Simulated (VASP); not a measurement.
# SbRh3 (Pm-3m) in VASP: further runs

SbRh3 is run at these levels: r2SCAN, PBEsol; tasks: single point.

Everything below comes from runs of VASP 6.6.1. Logs are shortened: lines on timing, memory, paths and dates and some standing lists are left out, and cuts for length are marked.

## 1. The cell of the first run

It takes space group Pm-3m (No. 221, cubic). The conventional cell has a = 4.109 Å, b = 4.109 Å, c = 4.109 Å, α = 90.00°, β = 90.00°, γ = 90.00°. Within 3.8 Å of Sb (site symmetry m-3m) lie 12 Rh at 2.91 Å. Rh (site symmetry 4/mmm) has 4 Sb at 2.91 Å and 8 Rh at 2.91 Å within 3.8 Å.

## 2. Single point, r2SCAN (strained)

File POSCAR:

```
SbRh3
1.0
    4.1089076128      0.0000000000      0.0000000000
    0.0000000000      4.1089076128      0.0000000000
    0.0000000000      0.0000000000      4.1089076128
Sb Rh
1 3
Direct
    0.0000000000      0.0000000000      0.0000000000
    0.5000000000      0.5000000000      0.0000000000
    0.5000000000      0.0000000000      0.5000000000
    0.0000000000      0.5000000000      0.5000000000
```

File INCAR.step1:

```
SYSTEM = SbRh3
ALGO     = Normal         ! electronic algorithm
EDIFF    = 1E-4           ! SCF threshold, eV
ENCUT    = 520            ! plane-wave cutoff, eV
GGA      = PE             ! functional
ISMEAR   = 0              ! smearing method
LASPH    = .True.         ! aspherical terms in the spheres
LCHARG   = .False.        ! write CHGCAR
LREAL    = .False.        ! projectors in reciprocal space
LWAVE    = .True.         ! write WAVECAR
NBANDS   = 33             ! bands
NELM     = 100            ! most SCF steps
PREC     = Accurate       ! precision mode
SIGMA    = 0.1            ! smearing width, eV
```

File INCAR.step2:

```
SYSTEM = SbRh3
ALGO     = Normal         ! electronic algorithm
EDIFF    = 1E-6           ! SCF threshold, eV
ENCUT    = 520            ! plane-wave cutoff, eV
ISIF     = 2              ! what is computed and relaxed
ISMEAR   = 0              ! smearing method
ISTART   = 1            
LASPH    = .True.         ! aspherical terms in the spheres
LCHARG   = .False.        ! write CHGCAR
LMIXTAU  = .True.       
LREAL    = .False.        ! projectors in reciprocal space
LWAVE    = .False.        ! write WAVECAR
METAGGA  = R2SCAN         ! meta-GGA
NBANDS   = 33             ! bands
NELM     = 100            ! most SCF steps
PREC     = Accurate       ! precision mode
SIGMA    = 0.1            ! smearing width, eV
```

File KPOINTS:

```
k-points
0
Gamma
  10 10 10
  0 0 0
```

Potentials or basis: VASP PAW PBE potentials, release 64 (Sb, Rh_pv).

The run is started by

```console
$ cat potpaw_PBE.64/Sb/POTCAR potpaw_PBE.64/Rh_pv/POTCAR > POTCAR
$ cp INCAR.step1 INCAR
$ mpirun -np 1 vasp_std > vasp.out
$ cp INCAR.step2 INCAR
$ mpirun -np 1 vasp_std > vasp.out
```

OUTCAR:

```text
SYSTEM = SbRh3
   EDIFF = 1E-6
   ENCUT = 520
   ISIF = 2
   ISMEAR = 0
   ISTART = 1
   LASPH = .True.
   LREAL = .False.
   METAGGA = R2SCAN
   NELM = 100
   PREC = Accurate

 ion  position               nearest neighbor table
   1  0.000  0.000  0.000-   2 2.91   3 2.91   4 2.91   3 2.91   4 2.91   2 2.91   4 2.91   4 2.91
                             2 2.91   3 2.91   3 2.91   2 2.91
   2  0.500  0.500  0.000-   1 2.91   3 2.91   4 2.91   3 2.91   4 2.91   1 2.91   3 2.91   3 2.91
                             1 2.91   4 2.91   4 2.91   1 2.91
   3  0.500  0.000  0.500-   1 2.91   2 2.91   4 2.91   1 2.91   2 2.91   2 2.91   4 2.91   2 2.91
                             1 2.91   4 2.91   1 2.91   4 2.91
   4  0.000  0.500  0.500-   1 2.91   2 2.91   3 2.91   1 2.91   2 2.91   1 2.91   3 2.91   1 2.91
                             2 2.91   3 2.91   2 2.91   3 2.91

  LATTYP: Found a simple cubic cell.
 ALAT       =     4.1089076128

  Lattice vectors:

 A1 = (   4.1089076128,   0.0000000000,   0.0000000000)
 A2 = (   0.0000000000,   4.1089076128,   0.0000000000)
 A3 = (   0.0000000000,   0.0000000000,   4.1089076128)

Analysis of symmetry for initial positions (statically):
=====================================================================
 Subroutine PRICEL returns:
 Original cell was already a primitive cell.

 Routine SETGRP: Setting up the symmetry group for a
 simple cubic supercell.

 Subroutine GETGRP returns: Found 48 space group operations
 (whereof 48 operations were pure point group operations)
 out of a pool of 48 trial point group operations.

The static configuration has the point symmetry O_h .

Analysis of symmetry for dynamics (positions and initial velocities):
=====================================================================
 Subroutine PRICEL returns:
 Original cell was already a primitive cell.

 Routine SETGRP: Setting up the symmetry group for a
 simple cubic supercell.

 Subroutine GETGRP returns: Found 48 space group operations
 (whereof 48 operations were pure point group operations)
 out of a pool of 48 trial point group operations.

The dynamic configuration has the point symmetry O_h .

 Subroutine INISYM returns: Found 48 space group operations
 (whereof 48 operations are pure point group operations),
 and found     1 'primitive' translations

----------------------------------------------------------------------------------------

                                     Primitive cell

  volume of cell :      69.3712

  direct lattice vectors                    reciprocal lattice vectors
     4.108907613  0.000000000  0.000000000     0.243373688  0.000000000  0.000000000
     0.000000000  4.108907613  0.000000000     0.000000000  0.243373688  0.000000000
     0.000000000  0.000000000  4.108907613     0.000000000  0.000000000  0.243373688

  length of vectors
     4.108907613  4.108907613  4.108907613     0.243373688  0.243373688  0.243373688

  position of ions in fractional coordinates (direct lattice)
     0.000000000  0.000000000  0.000000000
     0.500000000  0.500000000  0.000000000
     0.500000000  0.000000000  0.500000000
     0.000000000  0.500000000  0.500000000

  ion indices of the primitive-cell ions
   primitive index   ion index
                 1           1
                 2           2
                 3           3
                 4           4

----------------------------------------------------------------------------------------

 KPOINTS: k-points

Automatic generation of k-mesh.
 Grid dimensions read from file:
 generate k-points for:   10   10   10

 Generating k-lattice:

  Cartesian coordinates                     Fractional coordinates (reciprocal lattice)
     0.024337369  0.000000000  0.000000000     0.100000000  0.000000000  0.000000000
     0.000000000  0.024337369  0.000000000     0.000000000  0.100000000  0.000000000
     0.000000000  0.000000000  0.024337369     0.000000000  0.000000000  0.100000000

  Length of vectors
     0.024337369  0.024337369  0.024337369

  Shift w.r.t. Gamma in fractional coordinates (k-lattice)
     0.000000000  0.000000000  0.000000000

 Subroutine IBZKPT returns following result:
 ===========================================

 Found     56 irreducible k-points:

 Following reciprocal coordinates:
            Coordinates               Weight
  0.000000  0.000000  0.000000      1.000000
  0.100000  0.000000  0.000000      6.000000
  0.200000  0.000000  0.000000      6.000000
  0.300000  0.000000  0.000000      6.000000
  0.400000  0.000000  0.000000      6.000000
  0.500000  0.000000  0.000000      3.000000
[... 16 lines left out ...]
  0.200000  0.100000  0.100000     24.000000
  0.300000  0.100000  0.100000     24.000000
 [... further k-points ...]
   k-points           NKPTS =     56   k-points in BZ     NKDIM =     56   number of bands    NBANDS=     33
   number of dos      NEDOS =    301   number of ions     NIONS =      4
   total plane-waves  NPLWV =  32768
   dimension x,y,z NGX =    32 NGY =   32 NGZ =   32
   dimension x,y,z NGXF=    64 NGYF=   64 NGZF=   64
   ions per type =               1   3
   NGX,Y,Z   is equivalent  to a cutoff of  12.95, 12.95, 12.95 a.u.
   NGXF,Y,Z  is equivalent  to a cutoff of  25.89, 25.89, 25.89 a.u.
 SYSTEM =  SbRh3
   PREC   = accura    normal or accurate (medium, high low for compatibility)
   ISTART =      1    job   : 0-new  1-cont  2-samecut
   ICHARG =      0    charge: 1-file 2-atom 10-const
   ISPIN  =      1    spin polarized calculation?
   LNONCOLLINEAR =      F non collinear calculations
   LSORBIT =      F    spin-orbit coupling
   LASPH  =      T    aspherical Exc in radial PAW
   ENCUT  =  520.0 eV  38.22 Ry    6.18 a.u.   7.64  7.64  7.64*2*pi/ulx,y,z
   NELM   =    100;   NELMIN=  2; NELMDL=  0     # of ELM steps
   EDIFF  = 0.1E-05   stopping-criterion for ELM
   LREAL  =      F    real-space projection
   EDIFFG = 0.1E-04   stopping-criterion for IOM
   NSW    =      0    number of steps for IOM
   IBRION =     -1    ionic relax: 0-MD 1-quasi-New 2-CG
   NFREE  =      0    steps in history (QN), initial steepest desc. (CG)
   ISIF   =      2    stress and relaxation
   ISYM   =      2    0-nonsym 1-usesym 2-fastsym
   POTIM  = 0.5000    time-step for ionic-motion
   TEBEG  =    0.0;   TEEND  =   0.0 temperature during run
   PSTRESS=    0.0 pullay stress
   NELECT =      50.0000    total number of electrons
   NUPDOWN=      -1.0000    fix difference up-down
   EMIN   =  10.00;   EMAX   =-10.00  energy-range for DOS
   EFERMI =   0.00;   METHOD = LEGACY
   ISMEAR =     0;   SIGMA  =   0.10  broadening in eV -4-tet -1-fermi 0-gaus
   EFERMI_NEDOS =   21; number of points for ismear=-14 and -15
   IALGO  =     38    algorithm
   IMIX   =      4    mixing-type and parameters
     AMIX     =   0.40;   BMIX     =  1.00
     AMIX_MAG =   1.60;   BMIX_MAG =  1.00
  volume/ion in A,a.u.               =      17.34       117.03
  Fermi-wavevector in a.u.,A,eV,Ry     =   1.467817  2.773771 29.313555  2.154486
  Thomas-Fermi vector in A             =   2.583389
   LORBIT       =      0    0 simple, 1 ext, 2 COOP (PROOUT), +10 PAW based schemes
   METAGGA = R2SCAN    functional components
   LHFCALC =     F    Hartree Fock is set to
   AEXX    =    0.0000 exact exchange contribution
   IVDW    =     0    specifies the selected vdW correction
   LEPSILON=     F    determine dielectric tensor
   LRPA    =     F    only Hartree local field effects (RPA)
 non-spin polarized calculation
 Gauss-broadening in eV      SIGMA  =   0.10
  energy-cutoff  :      520.00
  volume of cell :       69.37
 maximum number of plane-waves:      1888
 NGX is ok and might be reduce to    32
   NGX = 15   NGY = 15   NGZ = 15

 number of electron      50.0000039 magnetization

 Free energy of the ion-electron system (eV)
  ---------------------------------------------------
  ext. energy  EPLUGINS =         0.00000000
  ---------------------------------------------------
  free energy    TOTEN  =       -98.55650093 eV

  energy without entropy =      -98.54823238  energy(sigma->0) =      -98.55236666

 E-fermi :   9.6592     XC(G=0): -13.3965

 val. band max:        9.6009804080   @ k =   0.4000   0.3000   0.0000
 cond. band min:       9.6961548230   @ k =   0.2000   0.1000   0.0000
 fundamental gap:      0.0951744150
 Fermi energy:         9.6592365245

 k-point     1 :       0.0000    0.0000    0.0000
  band No.  band energies     occupation
      1     -37.7385      2.00000
      2     -37.7385      2.00000
      3     -37.7385      2.00000
      4     -37.6066      2.00000
      5     -37.6066      2.00000
      6     -37.6066      2.00000
[... 25 lines left out ...]
     32      18.0823      0.00000
     33      18.0823      0.00000

 k-point     2 :       0.1000    0.0000    0.0000
  band No.  band energies     occupation
      1     -37.7351      2.00000
      2     -37.7351      2.00000
      3     -37.7332      2.00000
      4     -37.6075      2.00000
      5     -37.6075      2.00000
      6     -37.6068      2.00000
[... 25 lines left out ...]
     32      18.0839      0.00000
     33      18.0839      0.00000

 k-point     3 :       0.2000    0.0000    0.0000
  band No.  band energies     occupation
      1     -37.7256      2.00000
      2     -37.7256      2.00000
      3     -37.7177      2.00000
      4     -37.6105      2.00000
      5     -37.6105      2.00000
      6     -37.6074      2.00000
[... 25 lines left out ...]
     32      17.8074      0.00000
     33      17.8074      0.00000

 k-point     4 :       0.3000    0.0000    0.0000
  band No.  band energies     occupation
      1     -37.7121      2.00000
      2     -37.7121      2.00000
      3     -37.6940      2.00000
      4     -37.6156      2.00000
      5     -37.6156      2.00000
      6     -37.6081      2.00000
[... 673 lines left out ...]
     32      17.1568      0.00000
     33      18.6699      0.00000

 k-point    23 :       0.2000    0.1000    0.1000
  band No.  band energies     occupation
      1     -37.7369      2.00000
      2     -37.7118      2.00000
      3     -37.7016      2.00000
      4     -37.6216      2.00000
      5     -37.6146      2.00000
      6     -37.5939      2.00000
[... 25 lines left out ...]
     32      17.2765      0.00000
     33      17.7520      0.00000

 k-point    24 :       0.3000    0.1000    0.1000
  band No.  band energies     occupation
      1     -37.7262      2.00000
      2     -37.6988      2.00000
      3     -37.6816      2.00000
      4     -37.6319      2.00000
      5     -37.6165      2.00000
      6     -37.5896      2.00000
[... 25 lines left out ...]
     32      17.3181      0.00000
     33      17.8851      0.00000

 [... further k-points ...]

------------------------ aborting loop because EDIFF is reached ----------------------------------------

  FORCE on cell =-STRESS in cart. coord.  units (eV):
  Direction    XX          YY          ZZ          XY          YZ          ZX
  --------------------------------------------------------------------------------------
  -------------------------------------------------------------------------------------
  Total       -9.2483832     -9.2483832     -9.2483832      0.0000000      0.0000000     -0.0000000
  in kB     -213.5980420   -213.5980420   -213.5980420      0.0000000      0.0000000     -0.0000000
  external PRESSURE =    -213.5980420 kB  Pullay stress =       0.0000000 kB

 VOLUME and BASIS-vectors are now :
 -----------------------------------------------------------------------------
  energy-cutoff  :      520.00
  volume of cell :       69.37
      direct lattice vectors                 reciprocal lattice vectors
     4.108907613  0.000000000  0.000000000     0.243373688  0.000000000  0.000000000
     0.000000000  4.108907613  0.000000000     0.000000000  0.243373688  0.000000000
     0.000000000  0.000000000  4.108907613     0.000000000  0.000000000  0.243373688

 POSITION                                       TOTAL-FORCE (eV/Angst)
 -----------------------------------------------------------------------------------
      0.00000      0.00000      0.00000         0.000000      0.000000      0.000000
      2.05445      2.05445      0.00000         0.000000      0.000000      0.000000
      2.05445      0.00000      2.05445         0.000000      0.000000      0.000000
      0.00000      2.05445      2.05445         0.000000      0.000000      0.000000
 -----------------------------------------------------------------------------------
    total drift:                                0.000000     -0.000000     -0.000000

  FREE ENERGIE OF THE ION-ELECTRON SYSTEM (eV)
  ---------------------------------------------------
  free  energy   TOTEN  =       -98.5565009326 eV

  energy  without entropy=      -98.5482323800  energy(sigma->0) =      -98.55236666
```

Wall time 4 min (1 thread of Intel Xeon Platinum 8488C (Sapphire Rapids), shared host); peak memory 0.25 GiB.

What came out:

| Item | Value |
| --- | --- |
| Free energy | -98.5565 eV |
| Pressure | -21.4 GPa |
| Band gap on the k mesh | zero (bands 25 and 26 overlap by 1.06 eV) |

Caveat: the cell differs from its parent crystal (strained); the cell stands under tension; the PAW data sets were made with another functional, which shifts forces and pressure a little; spin-orbit coupling is left out, which moves the levels of the heavy elements.

## 3. Single point, PBEsol (strained)

File INCAR:

```
SYSTEM = SbRh3
ALGO     = Normal         ! electronic algorithm
EDIFF    = 1E-6           ! SCF threshold, eV
ENCUT    = 520            ! plane-wave cutoff, eV
GGA      = PS             ! functional
ISIF     = 2              ! what is computed and relaxed
ISMEAR   = 0              ! smearing method
LASPH    = .True.         ! aspherical terms in the spheres
LCHARG   = .False.        ! write CHGCAR
LREAL    = .False.        ! projectors in reciprocal space
LWAVE    = .False.        ! write WAVECAR
NBANDS   = 33             ! bands
NELM     = 100            ! most SCF steps
PREC     = Accurate       ! precision mode
SIGMA    = 0.1            ! smearing width, eV
```

KPOINTS is that of step 2.

File POSCAR:

```
SbRh3
1.0
    3.8403315303      0.0000000000      0.0000000000
    0.0000000000      3.8403315303      0.0000000000
    0.0000000000      0.0000000000      3.8403315303
Sb Rh
1 3
Direct
    0.0000000000      0.0000000000      0.0000000000
    0.5000000000      0.5000000000      0.0000000000
    0.5000000000      0.0000000000      0.5000000000
    0.0000000000      0.5000000000      0.5000000000
```

Potentials or basis: VASP PAW PBE potentials, release 64 (Sb, Rh_pv).

The run is started by

```console
$ cat potpaw_PBE.64/Sb/POTCAR potpaw_PBE.64/Rh_pv/POTCAR > POTCAR
$ mpirun -np 1 vasp_std > vasp.out
```

Run time: 73 s. Hardware: 1 thread of Intel Xeon Platinum 8488C (Sapphire Rapids), shared host; peak memory 0.23 GiB.

Results (log left out):

- Free energy: -29.9446 eV
- Pressure: 13.6 GPa
- Band gap on the k mesh: zero (bands 25 and 26 overlap by 1.53 eV)

Levels at points of the mesh, in eV from the Fermi level:
```csv
k point,band 21,band 22,band 23,band 24,band 25,band 26,band 27,band 28,band 29,band 30
"(0.00, 0.00, 0.00)",-1.55,-1.55,-0.14,-0.14,0.65,1.19,1.19,1.19,3.87,8.74
"(0.50, 0.00, 0.00)",-1.54,-1.54,-1.44,-1.22,-0.03,1.19,3.47,3.84,3.84,6.54
"(0.50, 0.50, 0.00)",-1.74,-1.74,-1.11,-1.09,-0.89,-0.88,1.94,1.94,5.49,6.37
"(0.50, 0.50, 0.50)",-1.61,-1.61,-1.15,-1.15,0.64,0.74,0.74,0.74,0.98,6.28
```

Caveat: the cell differs from its parent crystal (strained); the cell stands under pressure; the PAW data sets were made with another functional, which shifts forces and pressure a little; spin-orbit coupling is left out, which moves the levels of the heavy elements.
